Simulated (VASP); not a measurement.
# NbAu2 (P6/mmm) in VASP: further runs

NbAu2 is run at these levels: r2SCAN; tasks: relaxation of cell and atoms, single point, relaxation of the atoms.

Everything below comes from runs of VASP 6.6.1. Logs are shortened: lines on timing, memory, paths and dates and some standing lists are left out, and cuts for length are marked.

**1. The cell of the first run**

The structure is hexagonal, space group P6/mmm (No. 191). Conventional cell: a = 4.610 Å, b = 4.610 Å, c = 2.720 Å, α = 90.00°, β = 90.00°, γ = 120.00°. Within 3.6 Å of Nb (site symmetry 6/mmm) lie 2 Nb at 2.72 Å and 12 Au at 2.99 Å. Au (site symmetry -6m2) has 5 Au at 2.66 to 2.72 Å and 6 Nb at 2.99 Å within 3.5 Å.

**2. Relaxation of cell and atoms, r2SCAN**

POSCAR

```
NbAu2
1.0
    4.6100000000      0.0000000000      0.0000000000
   -2.3050000000      3.9923771100      0.0000000000
    0.0000000000      0.0000000000      2.7200000000
Nb Au
1 2
Direct
    0.0000000000      0.0000000000      0.0000000000
    0.3333333300      0.6666666700      0.5000000000
    0.6666666700      0.3333333300      0.5000000000
```

INCAR.step1

```
PREC = Accurate
ENCUT = 600
ISMEAR = -1
SIGMA = 0.1
LREAL = F
LASPH = T
NELM = 60
GGA = PE
ALGO = Normal
EDIFF = 1E-4
LWAVE = T
LCHARG = F
```

INCAR.step2

```
PREC = Accurate
ENCUT = 600
EDIFF = 1E-6
ISMEAR = -1
SIGMA = 0.1
LREAL = F
LASPH = T
NELM = 60
ALGO = Normal
ISIF = 3
LWAVE = F
LCHARG = F
METAGGA = R2SCAN
LMIXTAU = T
IBRION = 2
NSW = 80
EDIFFG = -0.01
ISTART = 1
```

KPOINTS

```
Automatic mesh
0
Gamma
  8 8 12
```

Potentials or basis: VASP PAW PBE potentials, release 64 (Nb_sv, Au).

Command:

```sh
> cat potpaw_PBE.64/Nb_sv/POTCAR potpaw_PBE.64/Au/POTCAR > POTCAR
> cp INCAR.step1 INCAR
> mpirun -np 1 vasp_std > vasp.out
> cp INCAR.step2 INCAR
> mpirun -np 1 vasp_std > vasp.out
```

OUTCAR:

```text
PREC = Accurate
   ENCUT = 600
   EDIFF = 1E-6
   ISMEAR = -1
   LREAL = F
   LASPH = T
   NELM = 60
   ISIF = 3
   METAGGA = R2SCAN
   IBRION = 2
   NSW = 80
   EDIFFG = -0.01
   ISTART = 1

 ion  position               nearest neighbor table
   1  0.000  0.000  0.000-   2 2.99   3 2.99   2 2.99   3 2.99   2 2.99   2 2.99   3 2.99   3 2.99
                             3 2.99   3 2.99   2 2.99   2 2.99
   2  0.333  0.667  0.500-   3 2.66   3 2.66   3 2.66   1 2.99   1 2.99   1 2.99   1 2.99   1 2.99
                             1 2.99
   3  0.667  0.333  0.500-   2 2.66   2 2.66   2 2.66   1 2.99   1 2.99   1 2.99   1 2.99   1 2.99
                             1 2.99

  LATTYP: Found a hexagonal cell.
 ALAT       =     4.6100000000
 C/A-ratio  =     0.5900216920

  Lattice vectors:

 A1 = (   4.6100000000,   0.0000000000,   0.0000000000)
 A2 = (  -2.3050000000,   3.9923771100,   0.0000000000)
 A3 = (   0.0000000000,   0.0000000000,   2.7200000000)

Analysis of symmetry for initial positions (statically):
=====================================================================
 Subroutine PRICEL returns:
 Original cell was already a primitive cell.

 Routine SETGRP: Setting up the symmetry group for a
 hexagonal supercell.

 Subroutine GETGRP returns: Found 24 space group operations
 (whereof 24 operations were pure point group operations)
 out of a pool of 24 trial point group operations.

The static configuration has the point symmetry D_6h.

Analysis of symmetry for dynamics (positions and initial velocities):
=====================================================================
 Subroutine PRICEL returns:
 Original cell was already a primitive cell.

 Routine SETGRP: Setting up the symmetry group for a
 hexagonal supercell.

 Subroutine GETGRP returns: Found 24 space group operations
 (whereof 24 operations were pure point group operations)
 out of a pool of 24 trial point group operations.

The dynamic configuration has the point symmetry D_6h.

 Subroutine INISYM returns: Found 24 space group operations
 (whereof 24 operations are pure point group operations),
 and found     1 'primitive' translations

----------------------------------------------------------------------------------------

                                     Primitive cell

  volume of cell :      50.0612

  direct lattice vectors                    reciprocal lattice vectors
     4.610000000  0.000000000  0.000000000     0.216919740  0.125238670  0.000000000
    -2.305000000  3.992377110  0.000000000     0.000000000  0.250477340  0.000000000
[... 93 lines left out ...]
   ISIF   =      3    stress and relaxation
   ISYM   =      2    0-nonsym 1-usesym 2-fastsym
   POTIM  = 0.5000    time-step for ionic-motion
   TEBEG  =    0.0;   TEEND  =   0.0 temperature during run
   PSTRESS=    0.0 pullay stress
   NELECT =      35.0000    total number of electrons
   NUPDOWN=      -1.0000    fix difference up-down
   EMIN   =  10.00;   EMAX   =-10.00  energy-range for DOS
   EFERMI =   0.00;   METHOD = LEGACY
   ISMEAR =    -1;   SIGMA  =   0.10  broadening in eV -4-tet -1-fermi 0-gaus
   EFERMI_NEDOS =   21; number of points for ismear=-14 and -15
   IALGO  =     38    algorithm
   IMIX   =      4    mixing-type and parameters
     AMIX     =   0.40;   BMIX     =  1.00
     AMIX_MAG =   1.60;   BMIX_MAG =  1.00
  volume/ion in A,a.u.               =      16.69       112.61
  Fermi-wavevector in a.u.,A,eV,Ry     =   1.452994  2.745760 28.724491  2.111191
  Thomas-Fermi vector in A             =   2.570311
   LORBIT       =      0    0 simple, 1 ext, 2 COOP (PROOUT), +10 PAW based schemes
   METAGGA = R2SCAN    functional components
   LHFCALC =     F    Hartree Fock is set to
   AEXX    =    0.0000 exact exchange contribution
   IVDW    =     0    specifies the selected vdW correction
   LEPSILON=     F    determine dielectric tensor
   LRPA    =     F    only Hartree local field effects (RPA)
 conjugate gradient relaxation of ions
 non-spin polarized calculation
  energy-cutoff  :      600.00
  volume of cell :       50.06
 maximum number of plane-waves:      1697
 NGX is ok and might be reduce to    40
   NGX = 19   NGY = 19   NGZ = 11

--------------------------------------- Ionic step        1  -------------------------------------------

 number of electron      35.0000000 magnetization

 Free energy of the ion-electron system (eV)
  ---------------------------------------------------
  ext. energy  EPLUGINS =         0.00000000
  ---------------------------------------------------
  free energy    TOTEN  =      -126.49933418 eV

  energy without entropy =     -126.46172816  energy(sigma->0) =     -126.48053117

------------------------ aborting loop because EDIFF is reached ----------------------------------------

  FORCE on cell =-STRESS in cart. coord.  units (eV):
  Direction    XX          YY          ZZ          XY          YZ          ZX
  --------------------------------------------------------------------------------------
  -------------------------------------------------------------------------------------
  Total        2.1582918      2.1582918      2.0110573      0.0000000     -0.0000000      0.0000000
  in kB       69.0747547     69.0747546     64.3626095      0.0000000     -0.0000000      0.0000000
  external PRESSURE =      67.5040396 kB  Pullay stress =       0.0000000 kB
[... 24 lines left out ...]
--------------------------------------- Ionic step        2  -------------------------------------------

 number of electron      34.9999997 magnetization

 E-fermi :   9.7746     XC(G=0): -13.3151

 val. band max:        9.7687457948   @ k =   0.2500   0.0000   0.2500
 cond. band min:       9.7950627986   @ k =   0.3750   0.1250   0.5000
 fundamental gap:      0.0263170039
 Fermi energy:         9.7746427644

 k-point     1 :       0.0000    0.0000    0.0000
  band No.  band energies     occupation
      1     -47.8669      2.00000
      2     -23.2626      2.00000
      3     -23.2626      2.00000
      4     -22.3746      2.00000
      5       0.3534      2.00000
      6       2.7945      2.00000
[... 825 lines left out ...]
--------------------------------------- Ionic step        9  -------------------------------------------

 number of electron      35.0000002 magnetization

 Free energy of the ion-electron system (eV)
  ---------------------------------------------------
  ext. energy  EPLUGINS =         0.00000000
  ---------------------------------------------------
  free energy    TOTEN  =      -126.53235227 eV

  energy without entropy =     -126.49319363  energy(sigma->0) =     -126.51277295

 E-fermi :  10.8705     XC(G=0): -13.7636

 val. band max:       10.8685518883   @ k =   0.1250   0.1250   0.2500
 cond. band min:      10.8899898567   @ k =   0.2500   0.0000   0.2500
 fundamental gap:      0.0214379684
 Fermi energy:        10.8704688324

 k-point     1 :       0.0000    0.0000    0.0000
  band No.  band energies     occupation
      1     -46.7100      2.00000
      2     -22.1226      2.00000
      3     -22.1226      2.00000
      4     -21.1367      2.00000
      5       0.8224      2.00000
      6       3.2988      2.00000
[... 597 lines left out ...]
  FREE ENERGIE OF THE ION-ELECTRON SYSTEM (eV)
  ---------------------------------------------------
  free  energy   TOTEN  =      -126.5323522677 eV

  energy  without entropy=     -126.4931936285  energy(sigma->0) =     -126.51277295

 reached required accuracy - stopping structural energy minimisation
```

OUTCAR.step1:

```text
PREC = Accurate
   ENCUT = 600
   ISMEAR = -1
   LREAL = F
   LASPH = T
[... 804 lines left out ...]
      0.00000      0.00000      0.00000        -0.000000      0.000000      0.000000
     -0.00000      2.66158      1.36000        -0.000000      0.000000      0.000000
      2.30500      1.33079      1.36000         0.000000     -0.000000     -0.000000
 -----------------------------------------------------------------------------------
    total drift:                                0.000000     -0.000000      0.000000

  FREE ENERGIE OF THE ION-ELECTRON SYSTEM (eV)
  ---------------------------------------------------
  free  energy   TOTEN  =       -17.0416382150 eV

  energy  without entropy=      -17.0033541588  energy(sigma->0) =      -17.02249619
```

OSZICAR.step1:

```text
N       E                     dE             d eps       ncg     rms          rms(c)
DAV:   1     0.339618749632E+03    0.33962E+03   -0.20472E+04  2940   0.186E+03
DAV:   2    -0.983197406362E+00   -0.34060E+03   -0.33086E+03  3335   0.533E+02
DAV:   3    -0.180083497490E+02   -0.17025E+02   -0.16463E+02  4540   0.975E+01
DAV:   4    -0.188526074690E+02   -0.84426E+00   -0.83900E+00  4185   0.198E+01
DAV:   5    -0.188808729919E+02   -0.28266E-01   -0.28239E-01  4502   0.353E+00    0.155E+01
DAV:   6    -0.173266888990E+02    0.15542E+01   -0.57894E+00  3238   0.208E+01    0.101E+01
DAV:   7    -0.170922678290E+02    0.23442E+00   -0.10550E+00  4637   0.101E+01    0.467E+00
DAV:   8    -0.170448353279E+02    0.47433E-01   -0.20164E-01  3290   0.386E+00    0.222E+00
DAV:   9    -0.170423220006E+02    0.25133E-02   -0.25311E-02  4183   0.131E+00    0.317E-01
DAV:  10    -0.170416082103E+02    0.71379E-03   -0.25571E-03  4434   0.445E-01    0.910E-02
DAV:  11    -0.170416382150E+02   -0.30005E-04   -0.16278E-04  2409   0.112E-01
   1 F= -.17041638E+02 E0= -.17022496E+02  d E =-.382841E-01
```

Run time: 12 min. Hardware: 1 thread of Intel Xeon 6975P-C (Granite Rapids), shared host; peak memory 0.26 GiB.

What came out:

- Free energy: -126.5324 eV
- Relaxed volume: 17.23 Å³/atom
- Relaxed cell: a = 4.662 Å, b = 4.662 Å, c = 2.746 Å, α = 90.00°, β = 90.00°, γ = 120.00°
- Space group after relaxing (to 0.1 Å): P6/mmm (No. 191)
- Energy gained by relaxing: 11.0 meV/atom
- Ionic steps: 9
- Pressure after relaxing: 0.0 GPa
- Band gap on the k mesh: zero (an odd number of electrons rules out a gap without spin polarisation)

Step by step:
```
step  energy change (eV)  largest force (eV/Å)  pressure (GPa)  volume (Å³)
   1              0.0000                0.0000            6.75        50.06
   2              0.1032                0.0000          -11.12        55.33
   3             -0.0330                0.0000           -0.13        51.72
   4             -0.0330                0.0000           -0.02        51.69
   5             -0.0330                0.0000            0.10        51.65
   6             -0.0330                0.0000            0.12        51.65
   7             -0.0330                0.0000            0.12        51.65
   8             -0.0330                0.0000           -0.15        51.72
   9             -0.0330                0.0000            0.02        51.68
```

Final structure:
```cif
data_structure
_symmetry_space_group_name_H-M 'P 1'
_symmetry_Int_Tables_number 1
_cell_length_a 4.6616
_cell_length_b 4.6616
_cell_length_c 2.7460
_cell_angle_alpha 90.000
_cell_angle_beta 90.000
_cell_angle_gamma 120.000
_cell_volume 51.68
loop_
_atom_site_label
_atom_site_type_symbol
_atom_site_fract_x
_atom_site_fract_y
_atom_site_fract_z
_atom_site_occupancy
Nb1 Nb 0.00000 0.00000 0.00000 1
Au1 Au 0.33333 0.66667 0.50000 1
Au2 Au 0.66667 0.33333 0.50000 1
```

Caveat: the PAW data sets were made with another functional, which shifts forces and pressure a little; spin-orbit coupling is left out, which moves the levels of the heavy elements.

**3. Single point, r2SCAN**

This run uses another cell than the first one, of 18.25 Å³/atom.

POSCAR

```
NbAu2
1.0
    4.7524148719      0.0000000029      0.0000000000
   -2.3762074384      4.1157120069      0.0000000000
    0.0000000000      0.0000000000      2.7990952200
Nb Au
1 2
Direct
    0.0000000000      0.0000000000      0.0000000000
    0.3333333333      0.6666666667      0.5000000000
    0.6666666667      0.3333333333      0.5000000000
```

INCAR.step1

```
  PREC = Accurate
  ENCUT = 520
  ISMEAR = -1
  SIGMA = 0.1
  LREAL = False
  LASPH = True
  NELM = 100
  NBANDS = 24
  GGA = PE
  ALGO = Normal
  EDIFF = 1E-4
  LWAVE = True
  LCHARG = False
```

INCAR.step2

```
  PREC = Accurate
  ENCUT = 520
  EDIFF = 1E-6
  ISMEAR = -1
  SIGMA = 0.1
  LREAL = False
  LASPH = True
  NELM = 100
  ALGO = Normal
  ISIF = 2
  LWAVE = False
  LCHARG = False
  METAGGA = R2SCAN
  LMIXTAU = True
  NBANDS = 24
  ISTART = 1
```

KPOINTS is that of step 2.

Potentials or basis: VASP PAW PBE potentials, release 64 (Nb_sv, Au).

Command:

```sh
> cat potpaw_PBE.64/Nb_sv/POTCAR potpaw_PBE.64/Au/POTCAR > POTCAR
> cp INCAR.step1 INCAR
> mpirun -np 1 vasp_std > vasp.out
> cp INCAR.step2 INCAR
> mpirun -np 1 vasp_std > vasp.out
```

It took 6.7 min on 1 thread of Intel Xeon 8259CL, shared host; peak memory 0.24 GiB.

The run converged. Its results:

| Quantity | Value |
| --- | --- |
| Free energy | -126.4375 eV |
| Pressure | -9.7 GPa |
| Band gap on the k mesh | zero (an odd number of electrons rules out a gap without spin polarisation) |

Stress tensor (GPa, compression positive):
```
-9.67  0.00  0.00
 0.00 -9.67  0.00
 0.00  0.00 -9.76
```

Levels at points of the mesh, in eV from the Fermi level:
```tsv
k point	band 14	band 15	band 16	band 17	band 18	band 19	band 20	band 21	band 22	band 23
(0.00, 0.00, 0.00)	-3.41	-3.41	-2.43	-1.95	-1.95	2.57	2.69	2.69	5.80	5.80
(0.50, 0.00, 0.00)	-3.57	-3.18	-2.92	-2.24	-0.57	0.58	0.65	2.41	2.75	5.39
(0.00, 0.00, 0.50)	-3.02	-2.03	0.06	0.06	0.15	1.57	1.57	5.60	5.72	6.19
(0.50, 0.00, 0.50)	-3.17	-2.23	-1.13	-0.73	0.64	0.72	1.22	2.54	4.12	6.20
```

Caveat: the cell stands under tension; the PAW data sets were made with another functional, which shifts forces and pressure a little; spin-orbit coupling is left out, which moves the levels of the heavy elements.

**4. Relaxation of the atoms, r2SCAN**

This run uses another cell than the first one, of 18.25 Å³/atom.

POSCAR

```
NbAu2
1.0
    4.7524148700      0.0000000000      0.0000000000
   -2.3762074400      4.1157120100      0.0000000000
    0.0000000000      0.0000000000      2.7990952200
Nb Au
1 2
Direct
    0.0000000000      0.0000000000      0.0000000000
    0.3333333300      0.6666666700      0.5000000000
    0.6666666700      0.3333333300      0.5000000000
```

INCAR.step1

```
  ALGO = Normal
  EDIFF = 1E-4
  ENCUT = 520
  GGA = PE
  ISMEAR = -1
  LASPH = True
  LCHARG = False
  LREAL = False
  LWAVE = True
  NELM = 100
  PREC = Accurate
  SIGMA = 0.1
```

INCAR.step2

```
  ALGO = Normal
  EDIFF = 1E-6
  EDIFFG = -0.01
  ENCUT = 520
  IBRION = 2
  ISIF = 2
  ISMEAR = -1
  ISTART = 1
  LASPH = True
  LCHARG = False
  LMIXTAU = True
  LREAL = False
  LWAVE = False
  METAGGA = R2SCAN
  NELM = 100
  NSW = 50
  PREC = Accurate
  SIGMA = 0.1
```

KPOINTS

```
k-points
0
Gamma
  8 8 12
```

Command:

```sh
> cat potpaw_PBE.64/Nb_sv/POTCAR potpaw_PBE.64/Au/POTCAR > POTCAR
> cp INCAR.step1 INCAR
> mpirun -np 1 vasp_std > vasp.out
> cp INCAR.step2 INCAR
> mpirun -np 1 vasp_std > vasp.out
```

It took 8.3 min on 1 thread of Oxide Virtual Turin-like, shared host; peak memory 0.21 GiB.

It converged, with:

| Item | Value |
| --- | --- |
| Free energy | -126.4375 eV |
| Pressure after relaxing | -9.7 GPa |
| Band gap on the k mesh | zero (an odd number of electrons rules out a gap without spin polarisation) |

Stress tensor (GPa, compression positive):
```
-9.67  0.00  0.00
 0.00 -9.67  0.00
 0.00  0.00 -9.76
```

Final structure:
```
Nb Au
1.0
     4.75241    0.00000    0.00000
    -2.37621    4.11571    0.00000
     0.00000    0.00000    2.79910
Nb Au
1 2
Direct
  0.00000 0.00000 0.00000
  0.33333 0.66667 0.50000
  0.66667 0.33333 0.50000
```

Levels at points of the mesh, in eV from the Fermi level:
```csv
k point,band 15,band 16,band 17,band 18,band 19,band 20,band 21
"(0.00, 0.00, 0.00)",-3.41,-2.43,-1.95,-1.95,2.57,2.69,2.69
"(0.50, 0.00, 0.00)",-3.18,-2.92,-2.24,-0.57,0.58,0.65,2.41
"(0.00, 0.00, 0.50)",-2.03,0.06,0.06,0.15,1.57,1.57,5.71
"(0.50, 0.00, 0.50)",-2.23,-1.13,-0.73,0.64,0.72,1.22,2.54
```

Caveat: the PAW data sets were made with another functional, which shifts forces and pressure a little; spin-orbit coupling is left out, which moves the levels of the heavy elements.

**5. Summary**

| task | cell | cutoff (eV) | gap on the mesh (eV) | pressure (GPa) |
| --- | --- | --- | --- | --- |
| relaxation of cell and atoms | relaxed from a = 4.610, b = 4.610, c = 2.720 Å, angles 90.0, 90.0, 120.0°, 3 atoms | 600 | none | 0.0 |
| single point | a = 4.752, b = 4.752, c = 2.799 Å, angles 90.0, 90.0, 120.0°, 3 atoms | 520 | none | -9.7 |
| relaxation of the atoms | atoms relaxed from a = 4.752, b = 4.752, c = 2.799 Å, angles 90.0, 90.0, 120.0°, 3 atoms | 520 | none | -9.7 |

Alike in all rows: level r2SCAN; potentials or basis VASP PAW PBE potentials, release 64 (Nb_sv, Au); no spin polarisation; k mesh 8 × 8 × 12; smearing fermi-dirac 0.1 eV.

Caveats: the PAW data sets were made with another functional, which shifts forces and pressure a little; spin-orbit coupling is left out, which moves the levels of the heavy elements; the cell stands under tension (at least some runs).

Absolute energies hang on the potentials; compare differences alone.

The gap in the log of VASP goes by the Fermi energy; the results here count the filled bands.